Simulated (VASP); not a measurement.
# SrAs2Ru2 (I4/mmm) in VASP: notebook

Runs on SrAs2Ru2. Level: PBEsol. Tasks: single point.

All numbers are computed with VASP 6.6.1; they aren't measurements. Logs are shortened: lines on timing, memory, paths and dates and some standing lists are left out, and cuts for length are marked.

**1. The cell of the first run**

Symmetry: I4/mmm, No. 139, tetragonal system. Conventional cell: a = 4.230 Å, b = 4.230 Å, c = 11.551 Å, α = 90.00°, β = 90.00°, γ = 90.00°. Within 4.5 Å of Sr (site symmetry 4/mmm) lie 10 As at 3.42 to 4.12 Å and 8 Ru at 3.58 Å and 4 Sr at 4.23 Å. Within 3.5 Å of As (site symmetry 4mm) lie 4 Ru at 2.45 Å and 1 As at 3.31 Å and 4 Sr at 3.42 Å. Ru (site symmetry -4m2) has 4 As at 2.45 Å and 4 Ru at 2.99 Å within 3.2 Å.

**2. Single point, PBEsol**

Input file INCAR:

```
SYSTEM = SrAs2Ru2
PREC = Accurate
ENCUT = 520
EDIFF = 1E-7
ISMEAR = -1
SIGMA = 0.05
LREAL = .FALSE.
LASPH = .TRUE.
NELM = 60
ALGO = Normal
ISIF = 2
LWAVE = .FALSE.
LCHARG = .TRUE.
GGA = PS
LELF = .TRUE.
LVHAR = .TRUE.
NBANDS = 32
```

Input file KPOINTS:

```
Automatic mesh
0
G
  9 9 9
  0 0 0
```

Input file POSCAR:

```
SrAs2Ru2
1.0
   -2.1148740053      2.1148740053      5.7754969446
    2.1148740053     -2.1148740053      5.7754969446
    2.1148740053      2.1148740053     -5.7754969446
Sr As Ru
1 2 2
Direct
    0.0000000000      0.0000000000      0.0000000000
    0.6432220000      0.6432220000      0.0000000000
    0.3567780000      0.3567780000      0.0000000000
    0.2500000000      0.7500000000      0.5000000000
    0.7500000000      0.2500000000      0.5000000000
```

Potentials or basis: VASP PAW PBE potentials, release 64 (Sr_sv, As, Ru_pv).

Command:

```
$ cat potpaw_PBE.64/Sr_sv/POTCAR potpaw_PBE.64/As/POTCAR potpaw_PBE.64/Ru_pv/POTCAR > POTCAR
$ mpirun -np 1 vasp_std > vasp.out
```

OUTCAR:

```text
SYSTEM = SrAs2Ru2
   PREC = Accurate
   ENCUT = 520
   EDIFF = 1E-7
   ISMEAR = -1
   LREAL = .FALSE.
   LASPH = .TRUE.
   NELM = 60
   ISIF = 2
   GGA = PS

 ion  position               nearest neighbor table
   1  0.000  0.000  0.000-   2 3.42   2 3.42   2 3.42   3 3.42   2 3.42   3 3.42   3 3.42   3 3.42
                             4 3.58   4 3.58   5 3.58   5 3.58   5 3.58   4 3.58   4 3.58   5 3.58
   2  0.643  0.643  0.000-   4 2.45   5 2.45   4 2.45   5 2.45   1 3.42   1 3.42   1 3.42   1 3.42

   3  0.357  0.357  0.000-   4 2.45   5 2.45   4 2.45   5 2.45   1 3.42   1 3.42   1 3.42   1 3.42

   4  0.250  0.750  0.500-   3 2.45   2 2.45   3 2.45   2 2.45   5 2.99   5 2.99   5 2.99   5 2.99
                             1 3.58   1 3.58   1 3.58   1 3.58
   5  0.750  0.250  0.500-   3 2.45   2 2.45   3 2.45   2 2.45   4 2.99   4 2.99   4 2.99   4 2.99
                             1 3.58   1 3.58   1 3.58   1 3.58

  LATTYP: Found a body centered tetragonal cell.
 ALAT       =     4.2297480106
 C/A-ratio  =     2.7308941006

  Lattice vectors:

 A1 = (  -2.1148740053,   2.1148740053,   5.7754969446)
 A2 = (   2.1148740053,  -2.1148740053,   5.7754969446)
 A3 = (   2.1148740053,   2.1148740053,  -5.7754969446)

Analysis of symmetry for initial positions (statically):
=====================================================================
 Subroutine PRICEL returns:
 Original cell was already a primitive cell.

 Routine SETGRP: Setting up the symmetry group for a
 body centered tetragonal supercell.

 Subroutine GETGRP returns: Found 16 space group operations
 (whereof 16 operations were pure point group operations)
 out of a pool of 16 trial point group operations.

The static configuration has the point symmetry D_4h.

Analysis of symmetry for dynamics (positions and initial velocities):
=====================================================================
 Subroutine PRICEL returns:
 Original cell was already a primitive cell.

 Routine SETGRP: Setting up the symmetry group for a
 body centered tetragonal supercell.

 Subroutine GETGRP returns: Found 16 space group operations
 (whereof 16 operations were pure point group operations)
 out of a pool of 16 trial point group operations.

The dynamic configuration has the point symmetry D_4h.

 Subroutine INISYM returns: Found 16 space group operations
 (whereof 16 operations are pure point group operations),
 and found     1 'primitive' translations

----------------------------------------------------------------------------------------

                                     Primitive cell

  volume of cell :     103.3281

  direct lattice vectors                    reciprocal lattice vectors
    -2.114874005  2.114874005  5.775496945     0.000000000  0.236420703  0.086572637
     2.114874005 -2.114874005  5.775496945     0.236420703  0.000000000  0.086572637
     2.114874005  2.114874005 -5.775496945     0.236420703  0.236420703  0.000000000

  length of vectors
     6.503979480  6.503979480  6.503979480     0.251772855  0.251772855  0.334349365

  position of ions in fractional coordinates (direct lattice)
     0.000000000  0.000000000  0.000000000
     0.643222000  0.643222000  0.000000000
     0.356778000  0.356778000  0.000000000
     0.250000000  0.750000000  0.500000000
     0.750000000  0.250000000  0.500000000

  ion indices of the primitive-cell ions
   primitive index   ion index
                 1           1
                 2           2
                 3           3
                 4           4
                 5           5

----------------------------------------------------------------------------------------

 KPOINTS: Automatic mesh

Automatic generation of k-mesh.
 Grid dimensions read from file:
 generate k-points for:    9    9    9

 Generating k-lattice:

  Cartesian coordinates                     Fractional coordinates (reciprocal lattice)
     0.000000000  0.026268967  0.009619182     0.111111111  0.000000000  0.000000000
     0.026268967  0.000000000  0.009619182     0.000000000  0.111111111  0.000000000
     0.026268967  0.026268967  0.000000000     0.000000000  0.000000000  0.111111111

  Length of vectors
     0.027974762  0.027974762  0.037149929

  Shift w.r.t. Gamma in fractional coordinates (k-lattice)
     0.000000000  0.000000000  0.000000000

 Subroutine IBZKPT returns following result:
 ===========================================

 Found     75 irreducible k-points:

 Following reciprocal coordinates:
            Coordinates               Weight
  0.000000  0.000000  0.000000      1.000000
  0.111111 -0.000000  0.000000      8.000000
  0.222222  0.000000  0.000000      8.000000
  0.333333  0.000000  0.000000      8.000000
  0.444444  0.000000  0.000000      8.000000
  0.111111  0.111111  0.000000      8.000000
[... 16 lines left out ...]
 -0.333333  0.333333  0.000000      4.000000
  0.444444  0.444444  0.000000      8.000000
 [... further k-points ...]
   k-points           NKPTS =     75   k-points in BZ     NKDIM =     75   number of bands    NBANDS=     32
   number of dos      NEDOS =    301   number of ions     NIONS =      5
   total plane-waves  NPLWV = 110592
   dimension x,y,z NGX =    48 NGY =   48 NGZ =   48
   dimension x,y,z NGXF=    96 NGYF=   96 NGZF=   96
   ions per type =               1   2   2
   NGX,Y,Z   is equivalent  to a cutoff of  12.27, 12.27, 12.27 a.u.
   NGXF,Y,Z  is equivalent  to a cutoff of  24.54, 24.54, 24.54 a.u.
 SYSTEM =  SrAs2Ru2
   PREC   = accura    normal or accurate (medium, high low for compatibility)
   ISTART =      0    job   : 0-new  1-cont  2-samecut
   ICHARG =      2    charge: 1-file 2-atom 10-const
   ISPIN  =      1    spin polarized calculation?
   LNONCOLLINEAR =      F non collinear calculations
   LSORBIT =      F    spin-orbit coupling
   LASPH  =      T    aspherical Exc in radial PAW
   ENCUT  =  520.0 eV  38.22 Ry    6.18 a.u.  12.09 12.09 12.09*2*pi/ulx,y,z
   NELM   =     60;   NELMIN=  2; NELMDL= -5     # of ELM steps
   EDIFF  = 0.1E-06   stopping-criterion for ELM
   LREAL  =      F    real-space projection
   EDIFFG = 0.1E-05   stopping-criterion for IOM
   NSW    =      0    number of steps for IOM
   IBRION =     -1    ionic relax: 0-MD 1-quasi-New 2-CG
   NFREE  =      0    steps in history (QN), initial steepest desc. (CG)
   ISIF   =      2    stress and relaxation
   ISYM   =      2    0-nonsym 1-usesym 2-fastsym
   POTIM  = 0.5000    time-step for ionic-motion
   TEBEG  =    0.0;   TEEND  =   0.0 temperature during run
   PSTRESS=    0.0 pullay stress
   NELECT =      48.0000    total number of electrons
   NUPDOWN=      -1.0000    fix difference up-down
   EMIN   =  10.00;   EMAX   =-10.00  energy-range for DOS
   EFERMI =   0.00;   METHOD = LEGACY
   ISMEAR =    -1;   SIGMA  =   0.05  broadening in eV -4-tet -1-fermi 0-gaus
   EFERMI_NEDOS =   21; number of points for ismear=-14 and -15
   IALGO  =     38    algorithm
   IMIX   =      4    mixing-type and parameters
     AMIX     =   0.40;   BMIX     =  1.00
     AMIX_MAG =   1.60;   BMIX_MAG =  1.00
  volume/ion in A,a.u.               =      20.67       139.46
  Fermi-wavevector in a.u.,A,eV,Ry     =   1.267893  2.395970 21.872067  1.607552
  Thomas-Fermi vector in A             =   2.401016
   LORBIT       =      0    0 simple, 1 ext, 2 COOP (PROOUT), +10 PAW based schemes
   GGA     = PS    functional components
   LHFCALC =     F    Hartree Fock is set to
   AEXX    =    0.0000 exact exchange contribution
   IVDW    =     0    specifies the selected vdW correction
   LEPSILON=     F    determine dielectric tensor
   LRPA    =     F    only Hartree local field effects (RPA)
 non-spin polarized calculation
  energy-cutoff  :      520.00
  volume of cell :      103.33
 maximum number of plane-waves:      2808
   NGX = 25   NGY = 25   NGZ = 25

 number of electron      48.0000002 magnetization

 Free energy of the ion-electron system (eV)
  ---------------------------------------------------
  ext. energy  EPLUGINS =         0.00000000
  ---------------------------------------------------
  free energy    TOTEN  =       -35.58664849 eV

  energy without entropy =      -35.57148322  energy(sigma->0) =      -35.57906586

 E-fermi :   6.3988     XC(G=0): -10.8753

 val. band max:        6.3765158274   @ k =   0.4444   0.2222   0.1111
 cond. band min:       6.4061409910   @ k =  -0.2222   0.4444   0.2222
 fundamental gap:      0.0296251636
 Fermi energy:         6.3987535377

 k-point     1 :       0.0000    0.0000    0.0000
  band No.  band energies     occupation
      1     -36.0302      2.00000
      2     -36.0302      2.00000
      3     -35.8483      2.00000
      4     -35.8483      2.00000
      5     -35.7573      2.00000
      6     -35.7103      2.00000
[... 24 lines left out ...]
     31      10.9068      0.00000
     32      11.1380      0.00000

 k-point     2 :       0.1111   -0.0000    0.0000
  band No.  band energies     occupation
      1     -36.0255      2.00000
      2     -36.0248      2.00000
      3     -35.8546      2.00000
      4     -35.8538      2.00000
      5     -35.7559      2.00000
      6     -35.7116      2.00000
[... 24 lines left out ...]
     31      11.1930      0.00000
     32      11.2187      0.00000

 k-point     3 :       0.2222    0.0000    0.0000
  band No.  band energies     occupation
      1     -36.0117      2.00000
      2     -36.0091      2.00000
      3     -35.8723      2.00000
      4     -35.8697      2.00000
      5     -35.7517      2.00000
      6     -35.7156      2.00000
[... 24 lines left out ...]
     31      10.6227      0.00000
     32      11.3280      0.00000

 k-point     4 :       0.3333    0.0000    0.0000
  band No.  band energies     occupation
      1     -35.9897      2.00000
      2     -35.9850      2.00000
      3     -35.8988      2.00000
      4     -35.8940      2.00000
      5     -35.7454      2.00000
      6     -35.7218      2.00000
[... 24 lines left out ...]
     31      10.6445      0.00000
     32      11.1197      0.00000

 k-point     5 :       0.4444    0.0000    0.0000
  band No.  band energies     occupation
      1     -35.9615      2.00000
      2     -35.9554      2.00000
      3     -35.9299      2.00000
      4     -35.9238      2.00000
      5     -35.7376      2.00000
      6     -35.7294      2.00000
[... 584 lines left out ...]
     31      11.4258      0.00000
     32      11.7917      0.00000

 k-point    22 :      -0.4444    0.3333    0.0000
  band No.  band energies     occupation
      1     -36.0510      2.00000
      2     -36.0354      2.00000
      3     -35.8530      2.00000
      4     -35.8370      2.00000
      5     -35.7354      2.00000
      6     -35.7313      2.00000
[... 24 lines left out ...]
     31      11.5373      0.00000
     32      11.6999      0.00000

 k-point    23 :      -0.3333    0.3333    0.0000
  band No.  band energies     occupation
      1     -36.0532      2.00000
      2     -36.0083      2.00000
      3     -35.8795      2.00000
      4     -35.8335      2.00000
      5     -35.7392      2.00000
      6     -35.7275      2.00000
[... 24 lines left out ...]
     31      11.1118      0.00000
     32      11.3914      0.00000

 k-point    24 :       0.4444    0.4444    0.0000
  band No.  band energies     occupation
      1     -36.0599      2.00000
      2     -36.0545      2.00000
      3     -35.8347      2.00000
      4     -35.8291      2.00000
      5     -35.7340      2.00000
      6     -35.7325      2.00000
[... 24 lines left out ...]
     31      11.7014      0.00000
     32      11.9559      0.00000

 [... further k-points ...]
[... 5 lines left out ...]
  --------------------------------------------------------------------------------------
  -------------------------------------------------------------------------------------
  Total       -4.5672096     -4.5672096     -3.6696652      0.0000000      0.0000000      0.0000000
  in kB      -70.8179217    -70.8179217    -56.9008393      0.0000000      0.0000000      0.0000000
  external PRESSURE =     -66.1788942 kB  Pullay stress =       0.0000000 kB

 VOLUME and BASIS-vectors are now :
 -----------------------------------------------------------------------------
  energy-cutoff  :      520.00
  volume of cell :      103.33
      direct lattice vectors                 reciprocal lattice vectors
    -2.114874005  2.114874005  5.775496945     0.000000000  0.236420703  0.086572637
     2.114874005 -2.114874005  5.775496945     0.236420703  0.000000000  0.086572637
     2.114874005  2.114874005 -5.775496945     0.236420703  0.236420703  0.000000000

 POSITION                                       TOTAL-FORCE (eV/Angst)
 -----------------------------------------------------------------------------------
      0.00000      0.00000      0.00000        -0.000000     -0.000000      0.000000
      0.00000      0.00000      7.42985        -0.000000     -0.000000      0.396879
      0.00000      0.00000      4.12114         0.000000      0.000000     -0.396879
      2.11487      0.00000      2.88775        -0.000000     -0.000000     -0.000000
      0.00000      2.11487      2.88775        -0.000000     -0.000000      0.000000
 -----------------------------------------------------------------------------------
    total drift:                                0.000000     -0.000000      0.000000

  FREE ENERGIE OF THE ION-ELECTRON SYSTEM (eV)
  ---------------------------------------------------
  free  energy   TOTEN  =       -35.5866484915 eV

  energy  without entropy=      -35.5714832185  energy(sigma->0) =      -35.57906586
```

It took 2.4 min on 1 thread of Intel Xeon 6975P-C (Granite Rapids), shared host; peak memory 0.49 GiB.

What came out:

* Free energy: -35.5866 eV
* Pressure: -6.6 GPa
* Largest force: 0.397 eV/Å
* Band gap on the k mesh: zero (bands 24 and 25 overlap by 1.07 eV)

Forces on the atoms (eV/Å):
```
Sr   0.000  0.000  0.000
As   0.000  0.000  0.397
As   0.000  0.000 -0.397
Ru   0.000  0.000  0.000
Ru   0.000  0.000  0.000
```

Stress tensor (GPa, compression positive):
```
-7.08  0.00  0.00
 0.00 -7.08  0.00
 0.00  0.00 -5.69
```

Caveat: the cell stands under tension; the PAW data sets were made with another functional, which shifts forces and pressure a little.

(Continued in part 2 of 2.)
